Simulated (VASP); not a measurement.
# Fe2B (P4/mmm) in VASP: further runs

Runs on Fe2B. Level: PBEsol. Tasks: single point.

All numbers are computed with VASP 6.6.1; they aren't measurements. Logs are shortened: lines on timing, memory, paths and dates and some standing lists are left out, and cuts for length are marked.

## (1) The cell of the first run

The structure is tetragonal, space group P4/mmm (No. 123). Conventional cell: a = 3.446 Å, b = 3.446 Å, c = 2.457 Å, α = 90.00°, β = 90.00°, γ = 90.00°. Fe (site symmetry mmm) has 4 B at 2.12 Å and 6 Fe at 2.44 to 2.46 Å within 2.8 Å. Within 2.8 Å of B (site symmetry 4/mmm) lie 8 Fe at 2.12 Å and 2 B at 2.46 Å.

## (2) Single point, PBEsol, collinear spin

File INCAR:

```
  ALGO = Fast
  EDIFF = 1E-6
  ENCUT = 520
  GGA = PS
  ISIF = 2
  ISMEAR = 0
  ISPIN = 2
  LASPH = True
  LCHARG = False
  LMAXMIX = 4
  LORBIT = 11
  LREAL = False
  LWAVE = False
  MAGMOM = 1.99 1.99 1.99 1.99 -0.12 -0.12
  NBANDS = 32
  NELM = 150
  PREC = Accurate
  SIGMA = 0.1
```

File KPOINTS:

```
k-points
0
Gamma
  10 10 10
```

File POSCAR:

```
Fe2B
1.0
   -2.4368527436      2.4368527436      2.4573122336
    2.4368527436     -2.4368527436      2.4573122336
    2.4368527436      2.4368527436     -2.4573122336
Fe B
4 2
Direct
    0.4999887558      0.4999887558      0.5000000000
    0.5000112442      1.0000112442      0.0000000000
   -0.0000112442     -0.0000112442      0.5000000000
    1.0000112442      0.5000112442      0.0000000000
    0.0000000000      0.0000000000      0.0000000000
    0.5000000000      0.5000000000      0.0000000000
```

Potentials or basis: VASP PAW PBE potentials, release 64 (Fe, B).

Command:

```sh
> cat potpaw_PBE.64/Fe/POTCAR potpaw_PBE.64/B/POTCAR > POTCAR
> mpirun -np 1 vasp_std > vasp.out
```

OUTCAR:

```text
EDIFF = 1E-6
   ENCUT = 520
   GGA = PS
   ISIF = 2
   ISMEAR = 0
   ISPIN = 2
   LASPH = True
   LORBIT = 11
   LREAL = False
   NELM = 150
   PREC = Accurate

 ion  position               nearest neighbor table
   1  0.500  0.500  0.500-   6 2.12   5 2.12   5 2.12   6 2.12   2 2.44   4 2.44   2 2.44   4 2.44
                             3 2.46   3 2.46
   2  0.500  0.000  0.000-   5 2.12   6 2.12   6 2.12   5 2.12   1 2.44   1 2.44   3 2.44   3 2.44
                             4 2.46   4 2.46
   3  1.000  1.000  0.500-   5 2.12   6 2.12   5 2.12   6 2.12   2 2.44   4 2.44   4 2.44   2 2.44
                             1 2.46   1 2.46
   4  0.000  0.500  0.000-   5 2.12   6 2.12   5 2.12   6 2.12   1 2.44   3 2.44   3 2.44   1 2.44
                             2 2.46   2 2.46
   5  0.000  0.000  0.000-   1 2.12   2 2.12   4 2.12   3 2.12   3 2.12   2 2.12   4 2.12   1 2.12

   6  0.500  0.500  0.000-   2 2.12   3 2.12   4 2.12   1 2.12   2 2.12   1 2.12   4 2.12   3 2.12

  LATTYP: Found a body centered tetragonal cell.
 ALAT       =     4.8737054872
 C/A-ratio  =     1.0083958664

  Lattice vectors:

 A1 = (  -2.4368527436,   2.4368527436,   2.4573122336)
 A2 = (   2.4368527436,  -2.4368527436,   2.4573122336)
 A3 = (   2.4368527436,   2.4368527436,  -2.4573122336)

Analysis of symmetry for initial positions (statically):
=====================================================================
 Subroutine PRICEL returns following result:

  LATTYP: Found a simple tetragonal cell.
 ALAT       =     3.4462301995
 C/A-ratio  =     0.7130435552
[... 12 lines left out ...]
 Subroutine GETGRP returns: Found  8 space group operations
 (whereof  8 operations were pure point group operations)
 out of a pool of 16 trial point group operations.

The static configuration has the point symmetry D_2d.

Analysis of symmetry for dynamics (positions and initial velocities):
=====================================================================
 Subroutine PRICEL returns following result:

  LATTYP: Found a simple tetragonal cell.
 ALAT       =     3.4462301995
 C/A-ratio  =     0.7130435552
[... 12 lines left out ...]
 Subroutine GETGRP returns: Found  8 space group operations
 (whereof  8 operations were pure point group operations)
 out of a pool of 16 trial point group operations.

The dynamic configuration has the point symmetry D_2d.

Analysis of structural, dynamic, and magnetic symmetry:
=====================================================================
 Subroutine PRICEL returns following result:

  LATTYP: Found a simple tetragonal cell.
 ALAT       =     3.4462301995
 C/A-ratio  =     0.7130435552
[... 12 lines left out ...]
 Subroutine GETGRP returns: Found  8 space group operations
 (whereof  8 operations were pure point group operations)
 out of a pool of 16 trial point group operations.

The overall configuration has the point symmetry D_2d.

 Subroutine INISYM returns: Found  8 space group operations
 (whereof  8 operations are pure point group operations),
 and found     2 'primitive' translations

----------------------------------------------------------------------------------------

                                     Primitive cell

  volume of cell :      29.1843

  direct lattice vectors                    reciprocal lattice vectors
     2.436852744 -2.436852744  0.000000000     0.205182690 -0.205182690  0.000000000
     2.436852744  2.436852744  0.000000000     0.205182690  0.205182690  0.000000000
     0.000000000  0.000000000  2.457312234     0.000000000  0.000000000  0.406948692

  length of vectors
     3.446230200  3.446230200  2.457312234     0.290172142  0.290172142  0.406948692

  position of ions in fractional coordinates (direct lattice)
     0.000000000  0.500000000  0.499977512
     0.500000000  0.000000000  0.500022488
     0.000000000  0.000000000  1.000000000

  ion indices of the primitive-cell ions
   primitive index   ion index
                 1           1
                 2           2
                 3           6

----------------------------------------------------------------------------------------

 KPOINTS: k-points
[... 47 lines left out ...]
  0.300000  0.300000  0.000000      8.000000
  0.400000  0.300000 -0.000000     16.000000
 [... further k-points ...]
   k-points           NKPTS =    102   k-points in BZ     NKDIM =    102   number of bands    NBANDS=     32
   number of dos      NEDOS =    301   number of ions     NIONS =      6
   total plane-waves  NPLWV =  32768
   dimension x,y,z NGX =    32 NGY =   32 NGZ =   32
   dimension x,y,z NGXF=    64 NGYF=   64 NGZF=   64
   ions per type =               4   2
   NGX,Y,Z   is equivalent  to a cutoff of  12.57, 12.57, 12.57 a.u.
   NGXF,Y,Z  is equivalent  to a cutoff of  25.14, 25.14, 25.14 a.u.
 SYSTEM =  unknown system
   PREC   = accura    normal or accurate (medium, high low for compatibility)
   ISTART =      0    job   : 0-new  1-cont  2-samecut
   ICHARG =      2    charge: 1-file 2-atom 10-const
   ISPIN  =      2    spin polarized calculation?
   LNONCOLLINEAR =      F non collinear calculations
   LSORBIT =      F    spin-orbit coupling
   LASPH  =      T    aspherical Exc in radial PAW
   ENCUT  =  520.0 eV  38.22 Ry    6.18 a.u.   7.87  7.87  7.87*2*pi/ulx,y,z
   NELM   =    150;   NELMIN=  2; NELMDL= -5     # of ELM steps
   EDIFF  = 0.1E-05   stopping-criterion for ELM
   LREAL  =      F    real-space projection
   EDIFFG = 0.1E-04   stopping-criterion for IOM
   NSW    =      0    number of steps for IOM
   IBRION =     -1    ionic relax: 0-MD 1-quasi-New 2-CG
   NFREE  =      0    steps in history (QN), initial steepest desc. (CG)
   ISIF   =      2    stress and relaxation
   ISYM   =      2    0-nonsym 1-usesym 2-fastsym
   POTIM  = 0.5000    time-step for ionic-motion
   TEBEG  =    0.0;   TEEND  =   0.0 temperature during run
   PSTRESS=    0.0 pullay stress
   NELECT =      38.0000    total number of electrons
   NUPDOWN=      -1.0000    fix difference up-down
   EMIN   =  10.00;   EMAX   =-10.00  energy-range for DOS
   EFERMI =   0.00;   METHOD = LEGACY
   ISMEAR =     0;   SIGMA  =   0.10  broadening in eV -4-tet -1-fermi 0-gaus
   EFERMI_NEDOS =   21; number of points for ismear=-14 and -15
   IALGO  =     68    algorithm
   IMIX   =      4    mixing-type and parameters
     AMIX     =   0.40;   BMIX     =  1.00
     AMIX_MAG =   1.60;   BMIX_MAG =  1.00
  volume/ion in A,a.u.               =       9.73        65.65
  Fermi-wavevector in a.u.,A,eV,Ry     =   1.418871  2.681278 27.391198  2.013196
  Thomas-Fermi vector in A             =   2.539952
   LORBIT       =     11    0 simple, 1 ext, 2 COOP (PROOUT), +10 PAW based schemes
   GGA     = PS    functional components
   LHFCALC =     F    Hartree Fock is set to
   AEXX    =    0.0000 exact exchange contribution
   IVDW    =     0    specifies the selected vdW correction
   LEPSILON=     F    determine dielectric tensor
   LRPA    =     F    only Hartree local field effects (RPA)
 spin polarized calculation
 RMM-DIIS sequential band-by-band and
 Gauss-broadening in eV      SIGMA  =   0.10
  energy-cutoff  :      520.00
  volume of cell :       58.37
 maximum number of plane-waves:      1586
   NGX = 15   NGY = 15   NGZ = 15

 number of electron      37.9999971 magnetization       7.6558714

 Free energy of the ion-electron system (eV)
  ---------------------------------------------------
  ext. energy  EPLUGINS =         0.00000000
  ---------------------------------------------------
  free energy    TOTEN  =       -49.46604729 eV

  energy without entropy =      -49.44264996  energy(sigma->0) =      -49.45434862

 E-fermi :   6.2198     XC(G=0): -13.0044

 val. band max:        6.2152408230   @ k =  -0.1000  -0.1000   0.1000
 cond. band min:       6.2218136017   @ k =   0.4000   0.4000  -0.0000
 fundamental gap:      0.0065727787
 Fermi energy:         6.2197670213

 spin component 1

 k-point     1 :       0.0000    0.0000    0.0000
  band No.  band energies     occupation
      1      -5.5169      1.00000
      2      -1.6918      1.00000
      3       0.8501      1.00000
      4       1.3211      1.00000
      5       2.0949      1.00000
      6       2.1758      1.00000
[... 805 lines left out ...]
     30      12.9441      0.00000
     31      15.8541      0.00000

 [... further k-points ...]

 spin component 2

 k-point     1 :       0.0000    0.0000    0.0000
  band No.  band energies     occupation
      1      -5.3704      1.00000
      2      -1.1144      1.00000
      3       2.0467      1.00000
      4       2.3903      1.00000
      5       2.9774      1.00000
      6       3.3880      1.00000
[... 805 lines left out ...]
     30      13.6633      0.00000
     31      16.3067      0.00000

 [... further k-points ...]

 [bands above 31 left out]

------------------------ aborting loop because EDIFF is reached ----------------------------------------

  FORCE on cell =-STRESS in cart. coord.  units (eV):
  Direction    XX          YY          ZZ          XY          YZ          ZX
  --------------------------------------------------------------------------------------
  -------------------------------------------------------------------------------------
  Total        0.1579462      0.1579462      0.1139188      0.0000000      0.0000000     -0.0000000
  in kB        4.3355169      4.3355169      3.1269938      0.0000000      0.0000000     -0.0000000
  external PRESSURE =       3.9326759 kB  Pullay stress =       0.0000000 kB

 VOLUME and BASIS-vectors are now :
 -----------------------------------------------------------------------------
  energy-cutoff  :      520.00
  volume of cell :       58.37
      direct lattice vectors                 reciprocal lattice vectors
    -2.436852744  2.436852744  2.457312234     0.000000000  0.205182690  0.203474346
     2.436852744 -2.436852744  2.457312234     0.205182690  0.000000000  0.203474346
     2.436852744  2.436852744 -2.457312234     0.205182690  0.205182690  0.000000000

 POSITION                                       TOTAL-FORCE (eV/Angst)
 -----------------------------------------------------------------------------------
      1.21843      1.21843      1.22860         0.000000      0.000000      0.000132
     -1.21843      1.21843      1.22871        -0.000000     -0.000000     -0.000132
      1.21843      1.21843      3.68591         0.000000      0.000000      0.000132
      1.21843     -1.21843      1.22871        -0.000000     -0.000000     -0.000132
      0.00000      0.00000      0.00000        -0.000000     -0.000000      0.000000
      0.00000      0.00000      2.45731        -0.000000     -0.000000      0.000000
 -----------------------------------------------------------------------------------
    total drift:                               -0.000000     -0.000000     -0.000000

  FREE ENERGIE OF THE ION-ELECTRON SYSTEM (eV)
  ---------------------------------------------------
  free  energy   TOTEN  =       -49.4660472854 eV

  energy  without entropy=      -49.4426499617  energy(sigma->0) =      -49.45434862

 total charge

# of ion       s       p       d       tot
------------------------------------------
    1        0.496   0.638   6.369   7.503
    2        0.496   0.638   6.369   7.503
    3        0.496   0.638   6.369   7.503
    4        0.496   0.638   6.369   7.503
    5        0.711   1.170   0.000   1.882
    6        0.711   1.170   0.000   1.882
--------------------------------------------------
tot          3.407   4.893  25.476  33.777

 magnetization (x)

# of ion       s       p       d       tot
------------------------------------------
    1        0.012   0.015   1.919   1.946
    2        0.012   0.015   1.919   1.946
    3        0.012   0.015   1.919   1.946
    4        0.012   0.015   1.919   1.946
    5       -0.021  -0.094   0.000  -0.115
    6       -0.021  -0.094   0.000  -0.115
--------------------------------------------------
tot          0.007  -0.127   7.676   7.556
```

It took 8.6 min on 1 thread of Intel Xeon Platinum 8259CL at 2.50GHz (Skylake/Cascade Lake), shared host; peak memory 0.39 GiB.

Results:

```yaml
Free_energy: -49.4660 eV
Pressure: 0.4 GPa
Net_moment: 7.66 μB per cell
Site_moments: Fe +1.95; B -0.12 μB
Valence_electrons_inside_the_program's_atomic_spheres: Fe 7.50; B 1.88
```

Levels at points of the mesh, in eV from the Fermi level:
Spin up:
| k point | band 20 | band 21 | band 22 | band 23 | band 24 | band 25 | band 26 | band 27 |
| --- | --- | --- | --- | --- | --- | --- | --- | --- |
| (0.00, 0.00, 0.00) | -1.05 | -0.93 | -0.93 | -0.87 | 0.29 | 0.29 | 0.33 | 4.27 |
| (0.50, 0.00, 0.00) | -1.47 | -1.26 | -1.26 | 0.61 | 0.61 | 2.03 | 2.03 | 4.24 |
| (0.50, 0.50, 0.00) | -1.44 | -1.34 | -1.17 | 0.40 | 0.91 | 1.31 | 2.21 | 3.82 |
| (0.50, 0.50, 0.50) | -0.78 | -0.76 | 0.35 | 0.39 | 1.60 | 1.75 | 1.75 | 7.17 |
Spin down:
```
           k point  band 13  band 14  band 15  band 16  band 17  band 18
(0.00, 0.00, 0.00)    -0.98    -0.98    -0.12     0.13     0.13     0.31
(0.50, 0.00, 0.00)    -0.65    -0.65    -0.03    -0.03     0.19     0.19
(0.50, 0.50, 0.00)    -0.84    -0.72    -0.58    -0.47    -0.01     0.35
(0.50, 0.50, 0.50)    -1.32    -0.17    -0.17     0.05     0.05     0.43
```

Caveat: the PAW data sets were made with another functional, which shifts forces and pressure a little.

(Continued in part 2 of 2.)
